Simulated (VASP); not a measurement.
# Ta3Sb: the relaxed cell at several levels, part 3 of 3

Aim: relax Ta3Sb at several levels and hold each cell against experiment. The start is a cell from a database of measured crystal structures.

VASP 6.6.1, plane waves and PAW; the level of theory is named at each step.

Still holding for the runs below: The k-mesh is coarse for a metal.

So far. Step 4 (Relaxation with r2SCAN): It ends at 18.34 Å³/atom, +0.5 % from the start, with 0.01 GPa left. The conventional cell has a = 5.274 Å. Step 5 (Relaxation with r2SCAN + rVV10): It ends at 18.24 Å³/atom, under 0.05 % from the start, with -0.02 GPa left. The conventional cell has a = 5.265 Å. Against plain r2SCAN, the dispersion term moves a by -0.2 %.

**6. Relaxation with AM05**

This step: AM05; plane waves and PAW (Ta_pv, Sb) (VASP 6.6.1).

AM05 is built from the electron gas and the surface model, and does well on lattice constants.

INCAR reads:

```
SYSTEM = Ta3Sb
PREC = Accurate
ENCUT = 520
EDIFF = 1E-06
NELM = 100
ISMEAR = -1
SIGMA = 0.05
LREAL = .FALSE.
ALGO = Normal
GGA = AM
NBANDS = 47
LASPH = .TRUE.
LORBIT = 11
LWAVE = .FALSE.
LCHARG = .FALSE.
KPAR = 8
IBRION = 2
NSW = 60
ISIF = 3
EDIFFG = -0.01
```

POSCAR reads:

```
Ta3Sb
1.0
    5.2650000000      0.0000000000      0.0000000000
    0.0000000000      5.2650000000      0.0000000000
    0.0000000000      0.0000000000      5.2650000000
Ta Sb
6 2
Direct
    0.2500000000      0.0000000000      0.5000000000
    0.5000000000      0.7500000000      0.0000000000
    0.7500000000      0.0000000000      0.5000000000
    0.5000000000      0.2500000000      0.0000000000
    0.0000000000      0.5000000000      0.7500000000
    0.0000000000      0.5000000000      0.2500000000
    0.0000000000      0.0000000000      0.0000000000
    0.5000000000      0.5000000000      0.5000000000
```

KPOINTS reads:

```
Automatic mesh
0
Gamma
4 4 4
0 0 0
```

PAW data sets: Ta_pv and Sb (PBE family, release 64).

Run with:

```sh
$ mpirun -np 8 vasp_std
```

The program printed:

```text
[... set-up lines as in an earlier step ...]
 entering main loop
       N       E                     dE             d eps       ncg     rms          rms(c)
DAV:   1     0.754263641548E+03    0.75426E+03   -0.39649E+04   948   0.160E+03
DAV:   2    -0.442553577265E+02   -0.79852E+03   -0.77974E+03  1026   0.467E+02
DAV:   3    -0.856955666822E+02   -0.41440E+02   -0.39636E+02  1216   0.905E+01
DAV:   4    -0.868311174554E+02   -0.11356E+01   -0.11263E+01  1160   0.142E+01
[...]
DAV:  11    -0.838434468439E+02    0.16540E-05   -0.35822E-05  1130   0.294E-02    0.110E-02
DAV:  12    -0.838434442173E+02    0.26266E-05   -0.31438E-06   896   0.946E-03    0.307E-03
DAV:  13    -0.838434443085E+02   -0.91224E-07   -0.35028E-07   666   0.304E-03
   1 F= -.83843444E+02 E0= -.83835558E+02  d E =-.838434E+02
[...]
N       E                     dE             d eps       ncg     rms          rms(c)
DAV:   1    -0.851052651755E+02   -0.12618E+01   -0.46915E+01   948   0.485E+01    0.107E+01
[...]
2 F= -.83706103E+02 E0= -.83696797E+02  d E =0.137341E+00
 trial-energy change:    0.137341  1 .order    0.144104   -0.201459    0.489668
 step:   0.3039(harm=  0.2915)  dis= 0.00000  next Energy=   -83.874247 (dE=-0.308E-01)
[...]
N       E                     dE             d eps       ncg     rms          rms(c)
DAV:   1    -0.845645150499E+02   -0.85841E+00   -0.23836E+01   956   0.357E+01    0.734E+00
DAV:   2    -0.840042039354E+02    0.56031E+00   -0.10632E+00   940   0.606E+00    0.287E+00
DAV:   3    -0.838768054289E+02    0.12740E+00   -0.50729E-01  1071   0.397E+00    0.872E-01
DAV:   4    -0.838759218862E+02    0.88354E-03   -0.33127E-02  1040   0.749E-01    0.259E-01
DAV:   5    -0.838747601040E+02    0.11618E-02   -0.10624E-02  1101   0.608E-01    0.283E-01
DAV:   6    -0.838748819993E+02   -0.12190E-03   -0.14122E-03  1111   0.188E-01    0.429E-02
DAV:   7    -0.838748502601E+02    0.31739E-04   -0.28590E-04  1106   0.860E-02    0.216E-02
DAV:   8    -0.838748504752E+02   -0.21511E-06   -0.11807E-05  1045   0.162E-02    0.148E-02
DAV:   9    -0.838748497541E+02    0.72110E-06   -0.25229E-06   865   0.810E-03
   3 F= -.83874850E+02 E0= -.83866680E+02  d E =-.314054E-01
[...]
reached required accuracy - stopping structural energy minimisation
```

It took 71 s on 8 MPI ranks of Intel Xeon Platinum 8488C (Sapphire Rapids), shared host; peak memory 2.4 GiB; 8.7 min of CPU time.

Parts of OUTCAR (step 6):

```text
  Total       -0.0527343     -0.0527343     -0.0527343     -0.0000000      0.0000000      0.0000000
  in kB       -0.5896597     -0.5896597     -0.5896597     -0.0000000      0.0000000      0.0000000
  external PRESSURE =      -0.5896597 kB  Pullay stress =       0.0000000 kB

 POSITION                                       TOTAL-FORCE (eV/Angst)
 -----------------------------------------------------------------------------------
      1.30820      0.00000      2.61640        -0.000000     -0.000000      0.000000
      2.61640      3.92460      0.00000         0.000000     -0.000000      0.000000
      3.92460      0.00000      2.61640         0.000000      0.000000     -0.000000
      2.61640      1.30820      0.00000        -0.000000      0.000000     -0.000000
     -0.00000      2.61640      3.92460         0.000000      0.000000     -0.000000
     -0.00000      2.61640      1.30820        -0.000000     -0.000000      0.000000
      0.00000      0.00000      0.00000        -0.000000      0.000000     -0.000000
      2.61640      2.61640      2.61640        -0.000000      0.000000     -0.000000
 -----------------------------------------------------------------------------------
    total drift:                               -0.000000     -0.000000      0.000000

  FREE ENERGIE OF THE ION-ELECTRON SYSTEM (eV)
  ---------------------------------------------------
  free  energy   TOTEN  =       -83.8748497541 eV

  energy  without entropy=      -83.8585104220  energy(sigma->0) =      -83.86668009

[... 2 parts as in an earlier step ...]

[... 2 further parts left out ...]
[key lines of the parts left out:]
E-fermi :   7.8842
```

It ends at 17.91 Å³/atom, -1.8 % from the start, with -0.06 GPa left. The conventional cell has a = 5.233 Å.

**7. Relaxation with vdW-DF-cx**

This step: vdW-DF-cx; plane waves and PAW (Ta_pv, Sb) (VASP 6.6.1).

vdW-DF-cx takes its exchange from the same plasmon model as its correlation.

Changes to INCAR since step 6:

```diff
@@ -9,5 +9,7 @@
 ALGO = Normal
-GGA = AM
+GGA = CX
+AGGAC = 0
+LUSE_VDW = .TRUE.
+LASPH = .TRUE.
 NBANDS = 47
-LASPH = .TRUE.
 LORBIT = 11
```

POSCAR is that of step 6.

KPOINTS is that of step 6.

Run with:

```sh
$ mpirun -np 8 vasp_std
```

The program printed:

```text
[banner, memory and clock lines left out]
running    8 mpi-ranks, on    1 nodes
[...]
[... a notice as in an earlier step ...]

 [... a notice as in an earlier step ...]

 [... a notice as in an earlier step ...]

 LDA part: xc-table for (Slater+PW92), standard interpolation
 POSCAR, INCAR and KPOINTS ok, starting setup
[...]
entering main loop
       N       E                     dE             d eps       ncg     rms          rms(c)
DAV:   1     0.775181991186E+03    0.77518E+03   -0.39652E+04   948   0.160E+03
DAV:   2    -0.233383656312E+02   -0.79852E+03   -0.77976E+03  1026   0.467E+02
DAV:   3    -0.649208051003E+02   -0.41582E+02   -0.39773E+02  1209   0.905E+01
DAV:   4    -0.660672147845E+02   -0.11464E+01   -0.11355E+01  1160   0.143E+01
[...]
DAV:  11    -0.632888262127E+02   -0.32961E-05   -0.28125E-05  1154   0.269E-02    0.110E-02
DAV:  12    -0.632888233603E+02    0.28524E-05   -0.32271E-06   872   0.977E-03    0.286E-03
DAV:  13    -0.632888235305E+02   -0.17014E-06   -0.32218E-07   666   0.307E-03
[...]
DAV:   8    -0.632722791232E+02    0.63173E-06   -0.43233E-06   993   0.970E-03
   2 F= -.63272279E+02 E0= -.63263778E+02  d E =0.165444E-01
 trial-energy change:    0.016544  1 .order    0.017040   -0.025620    0.059700
 step:   0.3077(harm=  0.3003)  dis= 0.00000  next Energy=   -63.292780 (dE=-0.396E-02)
[...]
N       E                     dE             d eps       ncg     rms          rms(c)
DAV:   1    -0.633790402222E+02   -0.10676E+00   -0.29311E+00   948   0.123E+01    0.253E+00
DAV:   2    -0.633090328971E+02    0.70007E-01   -0.13414E-01   940   0.215E+00    0.976E-01
DAV:   3    -0.632930563201E+02    0.15977E-01   -0.63170E-02  1079   0.140E+00    0.316E-01
DAV:   4    -0.632929785846E+02    0.77736E-04   -0.47543E-03  1061   0.275E-01    0.930E-02
DAV:   5    -0.632927755814E+02    0.20300E-03   -0.15223E-03  1079   0.226E-01    0.989E-02
DAV:   6    -0.632927933411E+02   -0.17760E-04   -0.20564E-04  1130   0.689E-02    0.229E-02
DAV:   7    -0.632927844073E+02    0.89338E-05   -0.60634E-05  1093   0.383E-02    0.784E-03
DAV:   8    -0.632927848376E+02   -0.43025E-06   -0.22715E-06   898   0.689E-03
   3 F= -.63292785E+02 E0= -.63284531E+02  d E =-.396131E-02
[...]
reached required accuracy - stopping structural energy minimisation
```

Elapsed: 4.4 min, on 8 MPI ranks; peak memory 5.1 GiB; 34 min of CPU time.

From OUTCAR (step 7):

```text
  Total       -0.0082419     -0.0082419     -0.0082419     -0.0000000     -0.0000000     -0.0000000
  in kB       -0.0910804     -0.0910804     -0.0910804     -0.0000000     -0.0000000     -0.0000000
  external PRESSURE =      -0.0910804 kB  Pullay stress =       0.0000000 kB

 POSITION                                       TOTAL-FORCE (eV/Angst)
 -----------------------------------------------------------------------------------
      1.31334      0.00000      2.62669        -0.000000     -0.000000     -0.000000
      2.62669      3.94003     -0.00000        -0.000000     -0.000000     -0.000000
      3.94003      0.00000      2.62669         0.000000      0.000000      0.000000
      2.62669      1.31334     -0.00000         0.000000      0.000000     -0.000000
     -0.00000      2.62669      3.94003        -0.000000      0.000000     -0.000000
     -0.00000      2.62669      1.31334        -0.000000     -0.000000      0.000000
      0.00000      0.00000      0.00000        -0.000000      0.000000      0.000000
      2.62669      2.62669      2.62669        -0.000000      0.000000      0.000000
 -----------------------------------------------------------------------------------
    total drift:                               -0.000000     -0.000000      0.000000

  FREE ENERGIE OF THE ION-ELECTRON SYSTEM (eV)
  ---------------------------------------------------
  free  energy   TOTEN  =       -63.2927848376 eV

  energy  without entropy=      -63.2762780668  energy(sigma->0) =      -63.28453145

[... 2 parts as in an earlier step ...]

[... 2 further parts left out ...]
[key lines of the parts left out:]
E-fermi :   7.8145
```

It ends at 18.12 Å³/atom, -0.7 % from the start, with -0.01 GPa left. The conventional cell has a = 5.253 Å.

**8. Relaxation with PBEsol + D3(BJ)**

This step: PBEsol with D3(BJ); plane waves and PAW (Ta_pv, Sb) (VASP 6.6.1).

A dispersion term adds the long-range attraction that semilocal functionals lack. D3 with Becke-Johnson damping keeps a finite attraction at short range.

Changes to INCAR since step 7:

```diff
@@ -9,7 +9,6 @@
 ALGO = Normal
-GGA = CX
-AGGAC = 0
-LUSE_VDW = .TRUE.
+GGA = PS
+IVDW = 12
+NBANDS = 47
 LASPH = .TRUE.
-NBANDS = 47
 LORBIT = 11
```

POSCAR is that of step 7.

KPOINTS is that of step 7.

Run with:

```sh
$ mpirun -np 8 vasp_std
```

The program printed:

```text
[... set-up lines as in an earlier step ...]
 entering main loop
       N       E                     dE             d eps       ncg     rms          rms(c)
[... 13 cycles as in an earlier step ...]
   1 F= -.91465442E+02 E0= -.91457439E+02  d E =-.914654E+02
[...]
2 F= -.90454855E+02 E0= -.90443052E+02  d E =0.101059E+01
[...]
3 F= -.91660936E+02 E0= -.91652040E+02  d E =-.195493E+00
[...]
4 F= -.91661249E+02 E0= -.91652308E+02  d E =-.195806E+00
[...]
reached required accuracy - stopping structural energy minimisation
```

It took 48 s on 8 MPI ranks; peak memory 2.5 GiB.

Parts of OUTCAR (step 8):

```text
 Edisp (eV)   -6.10733

 Edisp (eV)   -6.11719

  Total      -0.04186    -0.04186    -0.04186     0.00000     0.00000    -0.00000
  in kB      -0.48115    -0.48115    -0.48115     0.00000     0.00000    -0.00000
  external pressure =       -0.48 kB  Pullay stress =        0.00 kB

 POSITION                                       TOTAL-FORCE (eV/Angst)
 -----------------------------------------------------------------------------------
      1.29625      5.18499      2.59249        -0.000000     -0.000000      0.000000
      2.59249      3.88874      0.00000         0.000000     -0.000000     -0.000000
      3.88874      5.18499      2.59249         0.000000      0.000000     -0.000000
      2.59249      1.29625      0.00000        -0.000000      0.000000     -0.000000
     -0.00000      2.59249      3.88874         0.000000      0.000000     -0.000000
     -0.00000      2.59249      1.29625         0.000000     -0.000000      0.000000
     -0.00000      0.00000      5.18499        -0.000000      0.000000      0.000000
      2.59249      2.59249      2.59249        -0.000000      0.000000      0.000000
 -----------------------------------------------------------------------------------
    total drift:                               -0.000000     -0.000000     -0.000000

  FREE ENERGIE OF THE ION-ELECTRON SYSTEM (eV)
  ---------------------------------------------------
  free  energy   TOTEN  =       -91.6612486789 eV

  energy  without entropy=      -91.6433679432  energy(sigma->0) =      -91.65230831

[... 2 parts as in an earlier step ...]

[... 2 further parts left out ...]
[key lines of the parts left out:]
E-fermi :   8.1581
```

It ends at 17.42 Å³/atom, -4.5 % from the start, with -0.05 GPa left. The conventional cell has a = 5.185 Å. Against plain PBEsol, the dispersion term moves a by -1.1 %.

**9. The cells as a table**

This step: relaxed cells at several levels; plane waves and PAW (VASP 6.6.1).

This step runs nothing: it gathers the runs above.

Lengths are those of the conventional cell; cost is the wall time of each run, as given at its step, times its ranks, without the set-up around it. Results by level, by row:

| level | volume (Å³/atom) | change from the start (%) | a (Å) | cost (core minutes) |
| --- | --- | --- | --- | --- |
| LDA | 17.7 | -3 | 5.212 | 7.88 |
| PBEsol | 18 | -1.3 | 5.242 | 8.4 |
| r2SCAN | 18.34 | 0.5 | 5.274 | 22.1 |
| r2SCAN + rVV10 | 18.24 | 0 | 5.265 | 15.5 |
| AM05 | 17.91 | -1.8 | 5.233 | 9.47 |
| vdW-DF-cx | 18.12 | -0.7 | 5.253 | 35.3 |
| PBEsol + D3(BJ) | 17.42 | -4.5 | 5.185 | 6.4 |

**10. What came out**

| Property | Result |
| --- | --- |
| volume, LDA | 17.70 Å³/atom |
| volume, PBEsol | 18.00 Å³/atom |
| volume, r2SCAN | 18.34 Å³/atom |
| volume, r2SCAN + rVV10 | 18.24 Å³/atom |
| volume, AM05 | 17.91 Å³/atom |
| volume, vdW-DF-cx | 18.12 Å³/atom |
| volume, PBEsol + D3(BJ) | 17.42 Å³/atom |

What this shows: For Ta3Sb the levels give volumes between 17.42 Å³/atom (PBEsol + D3(BJ)) and 18.34 Å³/atom (r2SCAN), a spread of 5.2 %, while the cost of the finished runs spans a factor of 5.5. Against the volume of the start, a cell from experiment, r2SCAN + rVV10 comes nearest (under 0.05 %) and PBEsol + D3(BJ) lies farthest (-4.5 %); thermal expansion is in that cell alone. Within 2 % of it: PBEsol, r2SCAN, r2SCAN + rVV10, AM05 and vdW-DF-cx. The costs hold the number of ionic steps as well as the price of the functional. Adding rVV10 to r2SCAN changes the volume by -0.5 % (a by -0.2 %). Adding D3(BJ) to PBEsol changes the volume by -3.2 % (a by -1.1 %). Within 0.02 Å all end in space group Pm-3n; the runs can't lower the symmetry of the start. The k-sampling is coarse for a metal, so the Fermi level, pressures and the shape of the cell carry errors. Spin-orbit coupling is left out. Each is a single relaxation on the plane waves of the start cell, so larger changes of volume carry a basis-set error that was not tested here. Zero-point and thermal expansion are not included.

[Lines on the potential files, build, host, timing and source positions are cut from VASP's logs without a mark.]

[Logs are printed without paths, hosts, clocks, repeated set-up lines and the standing remarks that a program may print on its own settings, such as how far it seeks lower states.]

[Hosts, paths, dates, database ids (printed as entryN), source tags and the programs' standing remarks are cut or masked in the printed files.]

[A measured line is paired with the nearest computed mode of its activity, which favours agreement.]

[In band tables of VASP the shares of atoms and orbitals are scaled to a sum of 1 inside the atoms' spheres.]
